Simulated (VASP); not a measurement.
# Germanium: structure and properties in VASP, part 4 of 5

How well does PBEsol reproduce what experiment finds for Germanium? The cell is relaxed first, and properties follow on it. The start is a cell from a database of measured crystal structures.

VASP 6.6.1, plane waves and PAW; the level of theory is named at each step.

So far. Step 6 (Zone-centre phonons (PBEsol)): The three acoustic modes come out at zero, and all others are real. By the characters of their eigenvectors the optical modes sort into (cm⁻¹) Raman active: T2g 283. With a centre of inversion no mode is active in both. Step 8 (Core-level energies (PBEsol)): Atoms of one element give levels within 0.1 eV of each other. The relaxed cell has a = 5.664 Å (conventional setting).

## (9) Bands along the symmetry lines (PBEsol + SOC)

This step: PBEsol, spin-orbit coupling; plane waves and PAW (Ge_d) (VASP 6.6.1).

Levels along the symmetry lines show where the bands peak and cross; KPOINTS_OPT computes them in the converged potential. Spin-orbit coupling needs spinors and the noncollinear program, where each band holds one electron.

The input, INCAR:

```
SYSTEM = Ge
PREC = Accurate
ENCUT = 410
EDIFF = 1E-06
NELM = 100
ISMEAR = 0
SIGMA = 0.05
LREAL = .FALSE.
ALGO = Normal
GGA = PS
LNONCOLLINEAR = .TRUE.
MAGMOM = 0 0 0 0 0 0
NBANDS = 40
GGA_COMPAT = .FALSE.
LASPH = .TRUE.
LSORBIT = .TRUE.
LORBIT = 11
LWAVE = .FALSE.
LCHARG = .FALSE.
KPAR = 2
```

The input, POSCAR:

```
Ge
1.0
    0.0000000000      2.8320545834      2.8320545834
    2.8320545834      0.0000000000      2.8320545834
    2.8320545834      2.8320545834      0.0000000000
Ge
2
Direct
    0.0000000000      0.0000000000      0.0000000000
    0.2500000000      0.2500000000      0.2500000000
```

The input, KPOINTS:

```
Automatic mesh
0
Gamma
6 6 6
0 0 0
```

The input, KPOINTS_OPT:

```
Line mode
16
Line-mode
Reciprocal
  0.00000000   0.00000000   0.00000000 GAMMA
  0.50000000   0.00000000   0.50000000 X

  0.50000000   0.00000000   0.50000000 X
  0.50000000   0.25000000   0.75000000 W

  0.50000000   0.25000000   0.75000000 W
  0.37500000   0.37500000   0.75000000 K

  0.37500000   0.37500000   0.75000000 K
  0.00000000   0.00000000   0.00000000 GAMMA

  0.00000000   0.00000000   0.00000000 GAMMA
  0.50000000   0.50000000   0.50000000 L

  0.50000000   0.50000000   0.50000000 L
  0.62500000   0.25000000   0.62500000 U

  0.62500000   0.25000000   0.62500000 U
  0.50000000   0.25000000   0.75000000 W

  0.50000000   0.25000000   0.75000000 W
  0.50000000   0.50000000   0.50000000 L

  0.50000000   0.50000000   0.50000000 L
  0.37500000   0.37500000   0.75000000 K

  0.62500000   0.25000000   0.62500000 U
  0.50000000   0.00000000   0.50000000 X
```

The projector-augmented-wave data sets are Ge_d (PBE family, release 64).

Launch:

```console
mpirun -np 2 vasp_ncl
```

The program printed:

```text
[... set-up lines as in an earlier step ...]
 entering main loop
       N       E                     dE             d eps       ncg     rms          rms(c)
DAV:   1     0.248561232917E+03    0.24856E+03   -0.11870E+04  1584   0.344E+03
DAV:   2     0.354183021163E+02   -0.21314E+03   -0.20441E+03  1280   0.791E+02
DAV:   3    -0.754357815795E+01   -0.42962E+02   -0.42534E+02  1432   0.189E+02
DAV:   4    -0.994963747637E+01   -0.24061E+01   -0.24033E+01  1448   0.536E+01
DAV:   5    -0.999883051606E+01   -0.49193E-01   -0.49192E-01  1416   0.867E+00    0.328E+00
DAV:   6    -0.989439375242E+01    0.10444E+00   -0.41709E-02  1536   0.240E+00    0.187E+00
DAV:   7    -0.984451605540E+01    0.49878E-01   -0.63067E-02  1368   0.251E+00    0.288E-01
DAV:   8    -0.984537813180E+01   -0.86208E-03   -0.65588E-03  1456   0.973E-01    0.137E-01
DAV:   9    -0.984577124990E+01   -0.39312E-03   -0.40067E-04  1592   0.313E-01    0.370E-02
DAV:  10    -0.984586354135E+01   -0.92291E-04   -0.99018E-05  1408   0.115E-01    0.751E-03
DAV:  11    -0.984586566939E+01   -0.21280E-05   -0.51151E-06  1504   0.271E-02    0.431E-03
DAV:  12    -0.984586666045E+01   -0.99107E-06   -0.12382E-06  1120   0.743E-03
   1 F= -.98458667E+01 E0= -.98456249E+01  d E =-.483500E-03  mag=     0.0000     0.0000     0.0000
 Start KPOINTS_OPT (optional k-point list driver)
k-point batch [1-16\160]
       N       E                     dE             ncg
DAV:   1    -0.226443167634E+04   -0.83140E+04     1568
DAV:   2    -0.560803754369E+04   -0.33436E+04     1280
DAV:   3    -0.629928612228E+04   -0.69125E+03     1488
DAV:   4    -0.633735361045E+04   -0.38067E+02     1432
DAV:   5    -0.633807803470E+04   -0.72442E+00     1480
DAV:   6    -0.633809669297E+04   -0.18658E-01     1488
DAV:   7    -0.633809751277E+04   -0.81980E-03     1536
DAV:   8    -0.633809755839E+04   -0.45615E-04     1600
DAV:   9    -0.633809755963E+04   -0.12430E-05     1168
DAV:  10    -0.633809755970E+04   -0.72302E-07      888
[...]
k-point batch [145-160\160]
       N       E                     dE             ncg
DAV:   1    -0.238017916542E+04   -0.16325E+05     1560
DAV:   2    -0.577550673288E+04   -0.33953E+04     1280
DAV:   3    -0.644861058566E+04   -0.67310E+03     1480
DAV:   4    -0.648663970785E+04   -0.38029E+02     1456
DAV:   5    -0.648744546122E+04   -0.80575E+00     1464
DAV:   6    -0.648746561289E+04   -0.20152E-01     1472
DAV:   7    -0.648746646558E+04   -0.85269E-03     1464
DAV:   8    -0.648746651227E+04   -0.46693E-04     1512
DAV:   9    -0.648746651466E+04   -0.23872E-05     1272
DAV:  10    -0.648746651478E+04   -0.12526E-06      832
```

It took 2.4 min on 2 MPI ranks of Intel Xeon Platinum 8259CL at 2.50GHz (Skylake/Cascade Lake), shared host; peak memory 0.52 GiB; 4.7 min of CPU time.

From OUTCAR (step 9):

```text
   k-points           NKPTS =     16   k-points in BZ     NKDIM =     16   number of bands    NBANDS=     40

   NELECT =      28.0000    total number of electrons

 E-fermi :   4.9085

 k-point     1 :       0.0000    0.0000    0.0000
  band No.  band energies     occupation
    ...
     22      -7.9341      1.00000
     23       4.6415      1.00000
     24       4.6415      1.00000
     25       4.8021      0.99868
     26       4.8021      0.99868
     27       4.9339      0.23608
     28       4.9339      0.23608
     29       4.9339      0.23607
     30       4.9339      0.23607
     31       7.2219      0.00000
    ...

  Total        0.0243495      0.0243495      0.0243495      0.0000000      0.0000000      0.0000000
  in kB        0.8587478      0.8587478      0.8587478      0.0000000      0.0000000      0.0000000
  external PRESSURE =       0.8587478 kB  Pullay stress =       0.0000000 kB

  FREE ENERGIE OF THE ION-ELECTRON SYSTEM (eV)
  ---------------------------------------------------
  free  energy   TOTEN  =        -9.8458666605 eV

  energy  without entropy=       -9.8453831605  energy(sigma->0) =       -9.84562491

 Spin-Orbit-Coupling matrix elements
 Ion:    1  E_soc:     -0.0187993
 Ion:    2  E_soc:     -0.0187993

 magnetization (x)
# of ion       s       p       d       tot
------------------------------------------
    1       -0.000   0.000  -0.000   0.000
    2       -0.000   0.000  -0.000   0.000
--------------------------------------------------
tot         -0.000   0.000  -0.000   0.000

 magnetization (y)
# of ion       s       p       d       tot
------------------------------------------
    1       -0.000   0.000  -0.000  -0.000
    2       -0.000  -0.000  -0.000  -0.000
--------------------------------------------------
tot         -0.000   0.000  -0.000  -0.000

 magnetization (z)
# of ion       s       p       d       tot
------------------------------------------
    1       -0.000  -0.000   0.000  -0.000
    2       -0.000  -0.000   0.000  -0.000
--------------------------------------------------
tot         -0.000  -0.000   0.000  -0.000

[... 8 parts as in an earlier step ...]

[... 9 further parts left out ...]
```

LASPH is switched on together with spin-orbit coupling, so the change from the scalar run holds both.

This step gave:

- bands: 40
- irreducible k-points: 16
- free energy (TOTEN): -9.846 eV
- energy at zero smearing: -9.846 eV
- Fermi energy: 4.909 eV
- pressure: 0.08587 GPa

On-site spin-orbit energy by atom:

```
atom  on-site spin-orbit energy (eV)
 Ge1                         -0.0188
 Ge2                         -0.0188
```

Electronic bands along the path, in eV, zero at the Fermi level; # counts the bands kept:

| point | #3 | #4 | #5 | #6 | #7 | #8 | #9 | #10 |
| --- | --- | --- | --- | --- | --- | --- | --- | --- |
| Γ | -0.27 | -0.27 | -0.11 | -0.11 | 0.03 | 0.03 | 0.03 | 0.03 |
| 0.53 of the way | -5.10 | -5.10 | -2.27 | -2.27 | -2.22 | -2.22 | 0.78 | 0.78 |
| X | -8.96 | -8.96 | -3.15 | -3.15 | -3.15 | -3.15 | 0.60 | 0.60 |
| 0.53 of the way | -8.90 | -8.90 | -3.70 | -3.70 | -3.64 | -3.64 | 1.91 | 1.91 |
| W | -8.85 | -8.85 | -4.03 | -4.03 | -3.96 | -3.96 | 4.13 | 4.13 |
| 0.47 of the way | -8.49 | -8.49 | -4.30 | -4.30 | -3.36 | -3.36 | 2.23 | 2.23 |
| K | -8.37 | -8.37 | -4.43 | -4.43 | -2.71 | -2.71 | 1.01 | 1.01 |
| 0.47 of the way | -5.58 | -5.58 | -3.23 | -3.23 | -1.07 | -1.07 | 1.91 | 1.91 |
| Γ | -0.27 | -0.27 | -0.11 | -0.11 | 0.03 | 0.03 | 0.03 | 0.03 |
| 0.53 of the way | -5.10 | -5.10 | -1.11 | -1.11 | -0.93 | -0.93 | 0.48 | 0.48 |
| L | -7.68 | -7.68 | -1.57 | -1.57 | -1.39 | -1.39 | 0.04 | 0.04 |
| 0.53 of the way | -7.70 | -7.70 | -3.73 | -3.73 | -2.08 | -2.08 | 1.50 | 1.50 |
| U | -8.37 | -8.37 | -4.43 | -4.43 | -2.71 | -2.71 | 1.01 | 1.01 |
| 0.53 of the way | -8.49 | -8.49 | -4.30 | -4.30 | -3.36 | -3.36 | 2.23 | 2.23 |
| W | -8.85 | -8.85 | -4.03 | -4.03 | -3.96 | -3.96 | 4.13 | 4.13 |
| 0.47 of the way | -7.75 | -7.75 | -3.93 | -3.93 | -2.50 | -2.50 | 2.39 | 2.39 |
| L | -7.68 | -7.68 | -1.57 | -1.57 | -1.39 | -1.39 | 0.04 | 0.04 |
| 0.47 of the way | -7.68 | -7.68 | -3.46 | -3.46 | -1.97 | -1.97 | 1.50 | 1.50 |
| K | -8.37 | -8.37 | -4.43 | -4.43 | -2.71 | -2.71 | 1.01 | 1.01 |
| jump to U | -8.37 | -8.37 | -4.43 | -4.43 | -2.71 | -2.71 | 1.01 | 1.01 |
| 0.47 of the way | -8.79 | -8.79 | -3.80 | -3.80 | -3.02 | -3.02 | 0.72 | 0.72 |
| X | -8.96 | -8.96 | -3.15 | -3.15 | -3.15 | -3.15 | 0.60 | 0.60 |

There is no gap at this level: valence and conduction bands touch or overlap by little.

## (10) Starting orbitals for the hybrid

This step: PBEsol; plane waves and PAW (Ge_d) (VASP 6.6.1).

A hybrid converges badly from random orbitals, so a cheap semilocal run writes a WAVECAR on the same mesh first.

The input, INCAR:

```
SYSTEM = Ge
PREC = Accurate
ENCUT = 410
EDIFF = 1E-05
NELM = 100
ISMEAR = 0
SIGMA = 0.05
LREAL = .FALSE.
ALGO = Normal
GGA = PS
NBANDS = 20
LORBIT = 11
LWAVE = .TRUE.
LCHARG = .FALSE.
KPAR = 2
```

POSCAR is that of step 9.

The input, KPOINTS:

```
Automatic mesh
0
Gamma
4 4 4
0 0 0
```

Launch:

```console
mpirun -np 2 vasp_std
```

The program printed:

```text
[... set-up lines as in an earlier step ...]
 entering main loop
       N       E                     dE             d eps       ncg     rms          rms(c)
DAV:   1     0.159281189649E+03    0.15928E+03   -0.12664E+04   336   0.338E+03
DAV:   2     0.111087634689E+02   -0.14817E+03   -0.14504E+03   320   0.485E+02
DAV:   3    -0.919209168568E+01   -0.20301E+02   -0.20197E+02   360   0.130E+02
DAV:   4    -0.976455448741E+01   -0.57246E+00   -0.57171E+00   356   0.263E+01
DAV:   5    -0.977443854788E+01   -0.98841E-02   -0.98836E-02   368   0.352E+00    0.335E+00
DAV:   6    -0.966306548737E+01    0.11137E+00   -0.34676E-02   400   0.227E+00    0.193E+00
DAV:   7    -0.960736196624E+01    0.55704E-01   -0.68518E-02   340   0.258E+00    0.164E-01
DAV:   8    -0.960895748278E+01   -0.15955E-02   -0.89028E-03   348   0.133E+00    0.530E-02
DAV:   9    -0.960913619391E+01   -0.17871E-03   -0.30590E-04   356   0.271E-01    0.112E-02
DAV:  10    -0.960915177357E+01   -0.15580E-04   -0.23767E-05   296   0.502E-02    0.594E-03
DAV:  11    -0.960915353266E+01   -0.17591E-05   -0.28376E-06   216   0.164E-02
   1 F= -.96091535E+01 E0= -.96084467E+01  d E =-.141370E-02
 writing wavefunctions
```

Wall time 3.8 s (2 MPI ranks); peak memory 0.27 GiB.

Parts of OUTCAR (step 10):

```text
   k-points           NKPTS =      8   k-points in BZ     NKDIM =      8   number of bands    NBANDS=     20

   NELECT =      28.0000    total number of electrons

 E-fermi :   4.8908

 k-point     1 :       0.0000    0.0000    0.0000
  band No.  band energies     occupation
    ...
     11      -7.8997      2.00000
     12       4.8445      1.80932
     13       4.8730      1.38447
     14       4.8730      1.38423
     15       4.8730      1.38423
     16       7.3909      0.00000
     17       7.3909      0.00000
     18       7.3909      0.00000
     19      11.0843      0.00000
     20      14.3219      0.00000

  Total        0.1865728      0.1865728      0.1865728      0.0000000     -0.0000000      0.0000000
  in kB        6.5799712      6.5799712      6.5799712      0.0000000     -0.0000000      0.0000000
  external PRESSURE =       6.5799712 kB  Pullay stress =       0.0000000 kB

  FREE ENERGIE OF THE ION-ELECTRON SYSTEM (eV)
  ---------------------------------------------------
  free  energy   TOTEN  =        -9.6091535327 eV

  energy  without entropy=       -9.6077398297  energy(sigma->0) =       -9.60844668

[... 8 parts as in an earlier step ...]

[... 9 further parts left out ...]
```

Numbers from this step:

- SCF cycles: 11
- bands: 20
- irreducible k-points: 8
- free energy (TOTEN): -9.609 eV
- energy at zero smearing: -9.608 eV
- Fermi energy: 4.891 eV
- pressure: 0.6580 GPa

The run ends at a pressure of 0.66 GPa.

## (11) Bands along the symmetry lines (HSE06)

This step: HSE06; plane waves and PAW (Ge_d) (VASP 6.6.1).

HSE06 mixes in a quarter of exact exchange at short range, at far higher cost; in semiconductors this cures much of the gap error, while metals seldom gain.

The input, INCAR:

```
SYSTEM = Ge
PREC = Accurate
ENCUT = 410
EDIFF = 1E-06
NELM = 100
ISMEAR = 0
SIGMA = 0.05
LREAL = .FALSE.
ALGO = Normal
LHFCALC = .TRUE.
AEXX = 0.25
GGA = PE
HFSCREEN = 0.2
LASPH = .TRUE.
NBANDS = 20
PRECFOCK = Fast
LORBIT = 11
LWAVE = .FALSE.
LCHARG = .FALSE.
KPAR = 2
```

POSCAR is that of step 10.

KPOINTS is that of step 10.

KPOINTS_OPT: that of step 9 with these lines changed.

```diff
@@ -1,3 +1,3 @@
 Line mode
-16
+6
 Line-mode
```

The WAVECAR or CHGCAR of an earlier step is read.

Launch:

```console
mpirun -np 2 vasp_std
```

The program printed:

```text
[banner, memory and clock lines left out]
running    2 mpi-ranks, on    1 nodes
 distrk:  each k-point on    1 cores,    2 groups
 distr:  one band on    1 cores,    1 groups

 POSCAR found type information on POSCAR Ge
 POSCAR found :  1 types and       2 ions
 LDA part: xc-table for (Slater+PW92), standard interpolation
 found WAVECAR, reading the header
 POSCAR, INCAR and KPOINTS ok, starting setup
 FFT: planning ... GRIDC
 FFT: planning ... GRID_SOFT
 FFT: planning ... GRID
 reading WAVECAR
 the WAVECAR file was read successfully
 initial charge from wavefunction
 entering main loop
       N       E                     dE             d eps       ncg     rms          rms(c)
DAV:   1    -0.104924512623E+02   -0.10492E+02   -0.12133E+00   416   0.209E+01    0.105E+00
DAV:   2    -0.104891404058E+02    0.33109E-02   -0.54230E-02   396   0.334E+00    0.748E-01
DAV:   3    -0.104862473739E+02    0.28930E-02   -0.93915E-03   440   0.173E+00    0.508E-01
DAV:   4    -0.104859485154E+02    0.29886E-03   -0.10610E-03   420   0.538E-01    0.317E-01
DAV:   5    -0.104858662606E+02    0.82255E-04   -0.82494E-05   416   0.138E-01    0.192E-01
DAV:   6    -0.104858336805E+02    0.32580E-04   -0.11528E-05   364   0.441E-02    0.115E-01
DAV:   7    -0.104858203893E+02    0.13291E-04   -0.36510E-06   276   0.174E-02    0.681E-02
DAV:   8    -0.104858153274E+02    0.50618E-05   -0.15882E-06   280   0.915E-03    0.402E-02
DAV:   9    -0.104858128504E+02    0.24770E-05   -0.56358E-07   248   0.518E-03    0.237E-02
DAV:  10    -0.104858116278E+02    0.12226E-05   -0.24233E-07   200   0.361E-03    0.140E-02
DAV:  11    -0.104858107136E+02    0.91417E-06   -0.11083E-07   172   0.254E-03
   1 F= -.10485811E+02 E0= -.10485811E+02  d E =-.222215E-15
 Start KPOINTS_OPT (optional k-point list driver)
k-point batch [1-8\60]
       N       E                     dE             ncg
DAV:   1    -0.204542742557E+04   -0.64758E+04      336
DAV:   2    -0.354707882044E+04   -0.15017E+04      320
DAV:   3    -0.375428905523E+04   -0.20721E+03      352
DAV:   4    -0.376274632785E+04   -0.84573E+01      364
DAV:   5    -0.376288718357E+04   -0.14086E+00      388
DAV:   6    -0.376289037875E+04   -0.31952E-02      376
DAV:   7    -0.376289051016E+04   -0.13141E-03      416
DAV:   8    -0.376289051480E+04   -0.46486E-05      336
DAV:   9    -0.376289051499E+04   -0.18265E-06      248
[...]
k-point batch [57-60\60]
       N       E                     dE             ncg
DAV:   1     0.278567206472E+04   -0.46816E+04      172
DAV:   2     0.205038190996E+04   -0.73529E+03      160
DAV:   3     0.195181329265E+04   -0.98569E+02      180
DAV:   4     0.194825460063E+04   -0.35587E+01      184
DAV:   5     0.194819072825E+04   -0.63872E-01      192
DAV:   6     0.194818915322E+04   -0.15750E-02      192
DAV:   7     0.194818909112E+04   -0.62101E-04      188
DAV:   8     0.194818908802E+04   -0.30995E-05      180
DAV:   9     0.194818908787E+04   -0.14841E-06      128
```

Elapsed: 12 min, on 2 MPI ranks; peak memory 0.49 GiB; 23 min of CPU time.

From OUTCAR (step 11):

```text
   k-points           NKPTS =      8   k-points in BZ     NKDIM =     64   number of bands    NBANDS=     20

   NELECT =      28.0000    total number of electrons

  exchange ACFDT corr.  =         0.00000000  see jH, gK, PRB 81, 115126

 E-fermi :   4.9073

 k-point     1 :       0.0000    0.0000    0.0000
  band No.  band energies     occupation
    ...
     10     -23.0144      2.00000
     11      -9.3574      2.00000
     12       4.6361      2.00000
     13       4.6361      2.00000
     14       4.6361      2.00000
     15       5.5852      0.00000
     16       7.9014      0.00000
     17       7.9014      0.00000
     18       7.9014      0.00000
     19      11.9242      0.00000
    ...

 POSITION                                       TOTAL-FORCE (eV/Angst)
 -----------------------------------------------------------------------------------
      0.00000      0.00000      0.00000        -0.000000     -0.000000     -0.000000
      1.41603      1.41603      1.41603         0.000000      0.000000      0.000000
 -----------------------------------------------------------------------------------
    total drift:                               -0.000001     -0.000000     -0.000001

  FREE ENERGIE OF THE ION-ELECTRON SYSTEM (eV)
  ---------------------------------------------------
  free  energy   TOTEN  =       -10.4858107136 eV

  energy  without entropy=      -10.4858107136  energy(sigma->0) =      -10.48581071

[... 8 parts as in an earlier step ...]

[... 8 further parts left out ...]
```

The k-mesh is coarse for exact exchange; levels may shift by about 0.1 eV on a finer one. Spin-orbit coupling is off here; it would split degenerate levels, and it lifts a valence top of Ge p states by about 0.1 eV.

Numbers from this step:

```
free energy (TOTEN)               : -10.49 eV
Fermi energy                      : 4.907 eV
metallic                          : no
least gap on mesh and path        : 0.8867 eV
least direct gap on mesh and path : 0.9490 eV
valence top at k                  : 0, 0, 0
conduction bottom at k            : 0.5, 0, 0
least direct gap at k             : 0, 0, 0
```

Electronic bands along the path, in eV, zero at the valence-band top; v1 is the highest filled band, c1 the lowest empty one:

```
          point     v3     v2     v1    c1    c2     c3     c4
              Γ   0.00   0.00   0.00  0.95  3.27   3.27   3.27
0.60 of the way  -5.97  -2.58  -2.58  1.36  3.02   7.75   7.75
              X  -9.67  -3.33  -3.33  1.34  1.34  10.82  10.82
0.40 of the way  -9.63  -3.68  -3.68  2.18  2.18   9.34   9.34
              W  -9.56  -4.20  -4.20  5.26  5.26   5.46   5.46
0.40 of the way  -9.18  -4.49  -3.63  3.35  5.06   6.63   6.76
              K  -9.01  -4.67  -2.85  1.78  4.90   8.33   8.47
0.40 of the way  -6.47  -3.76  -1.33  2.81  5.24   5.46   6.08
              Γ   0.00   0.00   0.00  0.95  3.27   3.27   3.27
0.40 of the way  -3.96  -0.70  -0.70  1.61  4.19   4.19   5.64
              L  -8.25  -1.51  -1.51  0.89  4.50   4.50   7.98
0.60 of the way  -8.31  -4.14  -2.28  2.28  5.49   6.43   7.40
              U  -9.01  -4.67  -2.85  1.78  4.90   8.33   8.47
0.60 of the way  -9.18  -4.49  -3.63  3.35  5.06   6.63   6.76
              W  -9.56  -4.20  -4.20  5.26  5.26   5.46   5.46
0.40 of the way  -8.41  -4.31  -2.83  3.57  4.21   7.21   7.45
              L  -8.25  -1.51  -1.51  0.89  4.50   4.50   7.98
0.40 of the way  -8.23  -3.22  -1.92  2.26  4.47   5.44   8.46
              K  -9.01  -4.67  -2.85  1.78  4.90   8.33   8.47
      jump to U  -9.01  -4.67  -2.85  1.78  4.90   8.33   8.47
0.40 of the way  -9.43  -4.11  -3.15  1.50  2.90   9.52   9.70
              X  -9.67  -3.33  -3.33  1.34  1.34  10.82  10.82
```

The electronic bands as a text plot (rows in eV, shown from -8.0 to 3.3 only):

```
    3.0 |+   ++     +       ++   ++
    2.6 | ++              ++  ++                +    ++
    2.1 |   +  ++  +    +       +           +++           +++  +
    1.6 |         +      +         +++     +   +       + +   ++++
    1.2 |+   +++++               ++   +++                       +
    0.7 |                                ++             +
    0.2 |*                       **
   -0.3 |                       *  **
   -0.7 | **                  ***    *
   -1.2 |                   **        ***
   -1.7 | ***                      **    ***           ***
   -2.1 |                 **  ***          ***       *** ***
   -2.6 |    **                               *     *       *
   -3.1 |      **       **                  *  **         *  ***
   -3.5 |        ***   *    **                     * **        **
   -4.0 |   *       ***              *       *   **        *
   -4.5 |             ******  **              **** **       ***
   -4.9 |
   -5.4 |
   -5.9 |    **                       **
   -6.4 |                   **
   -6.8 |
   -7.3 |
   -7.8 |      **         **            *
         Γ       X    W  K        Γ      L     U  W     L   K|U X
```

The gap is 0.89 eV, indirect, from Γ to L.

(Continued in part 5 of 5.)

[Lines on the potential files, build, host, timing and source positions are cut from VASP's logs without a mark.]

[Logs are printed without paths, hosts, clocks, repeated set-up lines and the standing remarks that a program may print on its own settings, such as how far it seeks lower states.]

[Hosts, paths, dates, database ids (printed as entryN), source tags and the programs' standing remarks are cut or masked in the printed files.]

[A measured line is paired with the nearest computed mode of its activity, which favours agreement.]

[In band tables of VASP the shares of atoms and orbitals are scaled to a sum of 1 inside the atoms' spheres.]
